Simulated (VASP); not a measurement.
# Y5Ge3 (P6_3/mcm) in VASP: single point with PBE

Aim: the single point of Y5Ge3 with PBE.

Program: VASP 6.6.1. These are calculated values, not measurements. Logs are shortened: lines on timing, memory, paths and dates and some standing lists are left out, and cuts for length are marked.

## Step 1: The crystal as given

It takes space group P6_3/mcm (No. 193, hexagonal). The conventional cell has a = 8.493 Å, b = 8.493 Å, c = 6.445 Å, α = 90.00°, β = 90.00°, γ = 120.00°. Y (site symmetry m2m) is surrounded by 3 Ge at 2.92 to 3.09 Å. Around Y (site symmetry 32) lie 6 Ge at 3.07 Å and 2 Y at 3.22 Å. Ge (site symmetry m2m) has 7 Y at 2.92 to 3.09 Å as nearest neighbours.

The cell comes from a database or a generator and needn't be the stable form of this composition.

## Step 2: Single point, PBE

The input, INCAR:

```
SYSTEM = Y5Ge3
  ALGO = Fast
  EDIFF = 1E-6
  ENCUT = 520
  GGA = PE
  ISIF = 2
  ISMEAR = 0
  LASPH = .True.
  LCHARG = .True.
  LELF = .True.
  LREAL = Auto
  LVHAR = .True.
  LWAVE = .False.
  NBANDS = 111
  NELM = 100
  PREC = Accurate
  SIGMA = 0.1
```

The input, KPOINTS:

```
k-points
0
Gamma
  3 3 4
  0 0 0
```

The input, POSCAR:

```
Y5Ge3
1.0
    8.4932012600      0.0000000000      0.0000000000
   -4.2466006300      7.3553280800      0.0000000000
    0.0000000000      0.0000000000      6.4454226500
Y Ge
10 6
Direct
    0.0000000000      0.7570306700      0.7500000000
    0.0000000000      0.2429693600      0.2500000000
    0.7570306700      0.7570306700      0.2500000000
    0.7570306700      0.0000000000      0.7500000000
    0.2429693600      0.2429693600      0.7500000000
    0.2429693600      0.0000000000      0.2500000000
    0.3333333400      0.6666666900      0.5000000000
    0.6666666900      0.3333333400      0.0000000000
    0.6666666900      0.3333333400      0.5000000000
    0.3333333400      0.6666666900      0.0000000000
    0.3933808200      0.0000000000      0.7500000000
    0.3933808200      0.3933808200      0.2500000000
    0.0000000000      0.6066191800      0.2500000000
    0.0000000000      0.3933808200      0.7500000000
    0.6066191800      0.6066191800      0.7500000000
    0.6066191800      0.0000000000      0.2500000000
```

Potentials or basis: VASP PAW PBE potentials, release 64 (Y_sv, Ge_d).

Launch:

```
cat potpaw_PBE.64/Y_sv/POTCAR potpaw_PBE.64/Ge_d/POTCAR > POTCAR
mpirun -np 1 vasp_std > vasp.out
```

OUTCAR:

```text
SYSTEM = Y5Ge3
   EDIFF = 1E-6
   ENCUT = 520
   GGA = PE
   ISIF = 2
   ISMEAR = 0
   LASPH = .True.
   LREAL = Auto
   NELM = 100
   PREC = Accurate

 ion  position               nearest neighbor table
   1  0.000  0.757  0.750-  15 2.92  11 2.92  14 3.09  13 3.47  13 3.47   4 3.57   5 3.57   9 3.66
                             8 3.66  10 3.66   7 3.66   3 3.83   3 3.83   6 3.83   6 3.83
   2  0.000  0.243  0.250-  12 2.92  16 2.92  13 3.09  14 3.47  14 3.47   3 3.57   6 3.57   9 3.66
                             8 3.66  10 3.66   7 3.66   4 3.83   4 3.83   5 3.83   5 3.83
   3  0.757  0.757  0.250-  13 2.92  16 2.92  12 3.09  15 3.47  15 3.47   6 3.57   2 3.57  10 3.66
                             7 3.66   8 3.66   9 3.66   1 3.83   1 3.83   4 3.83   4 3.83
   4  0.757  0.000  0.750-  14 2.92  15 2.92  11 3.09  16 3.47  16 3.47   1 3.57   5 3.57  10 3.66
                             7 3.66   8 3.66   9 3.66   3 3.83   3 3.83   2 3.83   2 3.83
   5  0.243  0.243  0.750-  14 2.92  11 2.92  15 3.09  12 3.47  12 3.47   4 3.57   1 3.57   9 3.66
                             8 3.66  10 3.66   7 3.66   2 3.83   2 3.83   6 3.83   6 3.83
   6  0.243  0.000  0.250-  12 2.92  13 2.92  16 3.09  11 3.47  11 3.47   3 3.57   2 3.57  10 3.66
                             7 3.66   8 3.66   9 3.66   1 3.83   1 3.83   5 3.83   5 3.83
   7  0.333  0.667  0.500-  11 3.07  16 3.07  13 3.07  15 3.07  14 3.07  12 3.07  10 3.22  10 3.22
                             6 3.66   4 3.66   1 3.66   2 3.66   3 3.66   5 3.66
   8  0.667  0.333  0.000-  14 3.07  13 3.07  16 3.07  15 3.07  11 3.07  12 3.07   9 3.22   9 3.22
                             2 3.66   1 3.66   4 3.66   6 3.66   5 3.66   3 3.66
   9  0.667  0.333  0.500-  14 3.07  13 3.07  16 3.07  15 3.07  11 3.07  12 3.07   8 3.22   8 3.22
                             2 3.66   1 3.66   4 3.66   6 3.66   5 3.66   3 3.66
  10  0.333  0.667  0.000-  11 3.07  16 3.07  13 3.07  15 3.07  14 3.07  12 3.07   7 3.22   7 3.22
                             6 3.66   4 3.66   1 3.66   2 3.66   3 3.66   5 3.66
  11  0.393  0.000  0.750-   1 2.92   5 2.92   7 3.07  10 3.07   9 3.07   8 3.07   4 3.09   6 3.47
                             6 3.47
  12  0.393  0.393  0.250-   2 2.92   6 2.92   8 3.07   9 3.07   7 3.07  10 3.07   3 3.09   5 3.47
                             5 3.47
  13  0.000  0.607  0.250-   3 2.92   6 2.92   8 3.07   9 3.07   7 3.07  10 3.07   2 3.09   1 3.47
                             1 3.47
  14  0.000  0.393  0.750-   4 2.92   5 2.92   8 3.07   9 3.07   7 3.07  10 3.07   1 3.09   2 3.47
                             2 3.47
  15  0.607  0.607  0.750-   1 2.92   4 2.92   7 3.07  10 3.07   9 3.07   8 3.07   5 3.09   3 3.47
                             3 3.47
  16  0.607  0.000  0.250-   3 2.92   2 2.92   7 3.07  10 3.07   9 3.07   8 3.07   6 3.09   4 3.47
                             4 3.47

  LATTYP: Found a hexagonal cell.
 ALAT       =     8.4932012600
 C/A-ratio  =     0.7588920188

  Lattice vectors:

 A1 = (   8.4932012600,   0.0000000000,   0.0000000000)
 A2 = (  -4.2466006300,   7.3553280800,   0.0000000000)
 A3 = (   0.0000000000,   0.0000000000,   6.4454226500)

Analysis of symmetry for initial positions (statically):
=====================================================================
 Subroutine PRICEL returns:
 Original cell was already a primitive cell.

 Routine SETGRP: Setting up the symmetry group for a
 hexagonal supercell.

 Subroutine GETGRP returns: Found 24 space group operations
 (whereof 12 operations were pure point group operations)
 out of a pool of 24 trial point group operations.

The static configuration has the point symmetry D_3d.
 The point group associated with its full space group is D_6h.

Analysis of symmetry for dynamics (positions and initial velocities):
=====================================================================
 Subroutine PRICEL returns:
 Original cell was already a primitive cell.

 Routine SETGRP: Setting up the symmetry group for a
 hexagonal supercell.

 Subroutine GETGRP returns: Found 24 space group operations
 (whereof 12 operations were pure point group operations)
 out of a pool of 24 trial point group operations.

The dynamic configuration has the point symmetry D_3d.
 The point group associated with its full space group is D_6h.

 Subroutine INISYM returns: Found 24 space group operations
 (whereof 12 operations are pure point group operations),
 and found     1 'primitive' translations

----------------------------------------------------------------------------------------

                                     Primitive cell

  volume of cell :     402.6474

  direct lattice vectors                    reciprocal lattice vectors
     8.493201260  0.000000000  0.000000000     0.117741234  0.067977933  0.000000000
    -4.246600630  7.355328080  0.000000000     0.000000000  0.135955866  0.000000000
[... 59 lines left out ...]

  Shift w.r.t. Gamma in fractional coordinates (k-lattice)
     0.000000000  0.000000000  0.000000000

 Subroutine IBZKPT returns following result:
 ===========================================

 Found      9 irreducible k-points:

 Following reciprocal coordinates:
            Coordinates               Weight
  0.000000  0.000000  0.000000      1.000000
  0.333333  0.000000  0.000000      6.000000
  0.333333  0.333333  0.000000      2.000000
  0.000000  0.000000  0.250000      2.000000
  0.333333  0.000000  0.250000     12.000000
  0.333333  0.333333  0.250000      4.000000
  0.000000  0.000000  0.500000      1.000000
  0.333333  0.000000  0.500000      6.000000
  0.333333  0.333333  0.500000      2.000000
   k-points           NKPTS =      9   k-points in BZ     NKDIM =      9   number of bands    NBANDS=    111
   number of dos      NEDOS =    301   number of ions     NIONS =     16
   total plane-waves  NPLWV = 196608
   dimension x,y,z NGX =    64 NGY =   64 NGZ =   48
   dimension x,y,z NGXF=   128 NGYF=  128 NGZF=   96
   ions per type =              10   6
   NGX,Y,Z   is equivalent  to a cutoff of  12.53, 12.53, 12.38 a.u.
   NGXF,Y,Z  is equivalent  to a cutoff of  25.05, 25.05, 24.76 a.u.
 SYSTEM =  Y5Ge3
   PREC   = accura    normal or accurate (medium, high low for compatibility)
   ISTART =      0    job   : 0-new  1-cont  2-samecut
   ICHARG =      2    charge: 1-file 2-atom 10-const
   ISPIN  =      1    spin polarized calculation?
   LNONCOLLINEAR =      F non collinear calculations
   LSORBIT =      F    spin-orbit coupling
   LASPH  =      T    aspherical Exc in radial PAW
   ENCUT  =  520.0 eV  38.22 Ry    6.18 a.u.  15.79 15.79 11.98*2*pi/ulx,y,z
   NELM   =    100;   NELMIN=  2; NELMDL= -5     # of ELM steps
   EDIFF  = 0.1E-05   stopping-criterion for ELM
   LREAL  =      T    real-space projection
   EDIFFG = 0.1E-04   stopping-criterion for IOM
   NSW    =      0    number of steps for IOM
   IBRION =     -1    ionic relax: 0-MD 1-quasi-New 2-CG
   NFREE  =      0    steps in history (QN), initial steepest desc. (CG)
   ISIF   =      2    stress and relaxation
   ISYM   =      2    0-nonsym 1-usesym 2-fastsym
   POTIM  = 0.5000    time-step for ionic-motion
   TEBEG  =    0.0;   TEEND  =   0.0 temperature during run
   PSTRESS=    0.0 pullay stress
   NELECT =     194.0000    total number of electrons
   NUPDOWN=      -1.0000    fix difference up-down
   EMIN   =  10.00;   EMAX   =-10.00  energy-range for DOS
   EFERMI =   0.00;   METHOD = LEGACY
   ISMEAR =     0;   SIGMA  =   0.10  broadening in eV -4-tet -1-fermi 0-gaus
   EFERMI_NEDOS =   21; number of points for ismear=-14 and -15
   IALGO  =     68    algorithm
   IMIX   =      4    mixing-type and parameters
     AMIX     =   0.40;   BMIX     =  1.00
     AMIX_MAG =   1.60;   BMIX_MAG =  1.00
  volume/ion in A,a.u.               =      25.17       169.82
  Fermi-wavevector in a.u.,A,eV,Ry     =   1.283415  2.425303 22.410892  1.647154
  Thomas-Fermi vector in A             =   2.415669
   LORBIT       =      0    0 simple, 1 ext, 2 COOP (PROOUT), +10 PAW based schemes
   GGA     = PE    functional components
   LHFCALC =     F    Hartree Fock is set to
   AEXX    =    0.0000 exact exchange contribution
   IVDW    =     0    specifies the selected vdW correction
   LEPSILON=     F    determine dielectric tensor
   LRPA    =     F    only Hartree local field effects (RPA)
 non-spin polarized calculation
 RMM-DIIS sequential band-by-band and
 Gauss-broadening in eV      SIGMA  =   0.10
  energy-cutoff  :      520.00
  volume of cell :      402.65
 maximum number of plane-waves:     10884
 NGX is ok and might be reduce to    64
   NGX = 31   NGY = 31   NGZ = 23

 number of electron     193.9999947 magnetization

 Free energy of the ion-electron system (eV)
  ---------------------------------------------------
  ext. energy  EPLUGINS =         0.00000000
  ---------------------------------------------------
  free energy    TOTEN  =      -104.91948122 eV

  energy without entropy =     -104.88840615  energy(sigma->0) =     -104.90394369

 E-fermi :   4.3998     XC(G=0): -10.2616

 val. band max:        4.3862659179   @ k =   0.0000   0.0000   0.5000
 cond. band min:       4.5250948243   @ k =   0.3333   0.0000   0.0000
 fundamental gap:      0.1388289065
 Fermi energy:         4.3997620891

 k-point     1 :       0.0000    0.0000    0.0000
  band No.  band energies     occupation
      1     -38.2728      2.00000
      2     -38.2462      2.00000
      3     -38.2433      2.00000
      4     -38.2433      2.00000
      5     -38.2341      2.00000
      6     -38.2341      2.00000
[... 997 lines left out ...]
    108       5.6819      0.00000
    109       6.3667      0.00000
 [bands above 109 left out]

------------------------ aborting loop because EDIFF is reached ----------------------------------------

  FORCE on cell =-STRESS in cart. coord.  units (eV):
  Direction    XX          YY          ZZ          XY          YZ          ZX
  --------------------------------------------------------------------------------------
  -------------------------------------------------------------------------------------
  Total        1.3885486      1.3885486     -0.2972090     -0.0000000      0.0000000     -0.0000000
  in kB        5.5251846      5.5251846     -1.1826267     -0.0000000      0.0000000     -0.0000000
  external PRESSURE =       3.2892475 kB  Pullay stress =       0.0000000 kB

 VOLUME and BASIS-vectors are now :
 -----------------------------------------------------------------------------
  energy-cutoff  :      520.00
  volume of cell :      402.65
      direct lattice vectors                 reciprocal lattice vectors
     8.493201260  0.000000000  0.000000000     0.117741234  0.067977933  0.000000000
    -4.246600630  7.355328080  0.000000000     0.000000000  0.135955866  0.000000000
     0.000000000  0.000000000  6.445422650     0.000000000  0.000000000  0.155148864

 POSITION                                       TOTAL-FORCE (eV/Angst)
 -----------------------------------------------------------------------------------
     -3.21481      5.56821      4.83407        -0.017536      0.030374      0.000000
     -1.03179      1.78712      1.61136         0.017536     -0.030374      0.000000
      3.21481      5.56821      1.61136         0.017536      0.030374      0.000000
      6.42961      0.00000      4.83407         0.035073      0.000000      0.000000
      1.03179      1.78712      4.83407        -0.017536     -0.030374     -0.000000
      2.06359      0.00000      1.61136        -0.035073      0.000000      0.000000
[... 8 lines left out ...]
      2.57607      4.46188      4.83407        -0.011995     -0.020777      0.000000
      5.15214      0.00000      1.61136        -0.023991      0.000000     -0.000000
 -----------------------------------------------------------------------------------
    total drift:                               -0.000328     -0.000569      0.000000

  FREE ENERGIE OF THE ION-ELECTRON SYSTEM (eV)
  ---------------------------------------------------
  free  energy   TOTEN  =      -104.9194812223 eV

  energy  without entropy=     -104.8884061538  energy(sigma->0) =     -104.90394369
```

It took 38 min on 1 thread of Intel Xeon 6975P-C (Granite Rapids), shared host; peak memory 0.61 GiB.

Results:

| Item | Value |
| --- | --- |
| Free energy | -104.9195 eV |
| Pressure | 0.3 GPa |
| Largest force | 0.035 eV/Å |
| Band gap on the k mesh | none (metal or under the smearing width) |

Forces on the atoms (eV/Å):
```
Y   -0.018  0.030  0.000
Y    0.018 -0.030  0.000
Y    0.018  0.030  0.000
Y    0.035  0.000  0.000
Y   -0.018 -0.030  0.000
Y   -0.035  0.000  0.000
Y    0.000  0.000  0.000
Y    0.000  0.000  0.000
Y    0.000  0.000  0.000
Y    0.000  0.000  0.000
Ge   0.024  0.000  0.000
Ge   0.012  0.021  0.000
Ge   0.012 -0.021  0.000
Ge  -0.012  0.021  0.000
Ge  -0.012 -0.021  0.000
Ge  -0.024  0.000  0.000
```

Levels at points of the mesh, in eV from the Fermi level:
```tsv
k point	band 96	band 97	band 98	band 99	band 100	band 101
(0.00, 0.00, 0.00)	-0.36	-0.26	-0.25	-0.25	0.36	0.36
(0.00, 0.00, 0.50)	-0.70	-0.01	-0.01	-0.01	-0.01	1.10
```
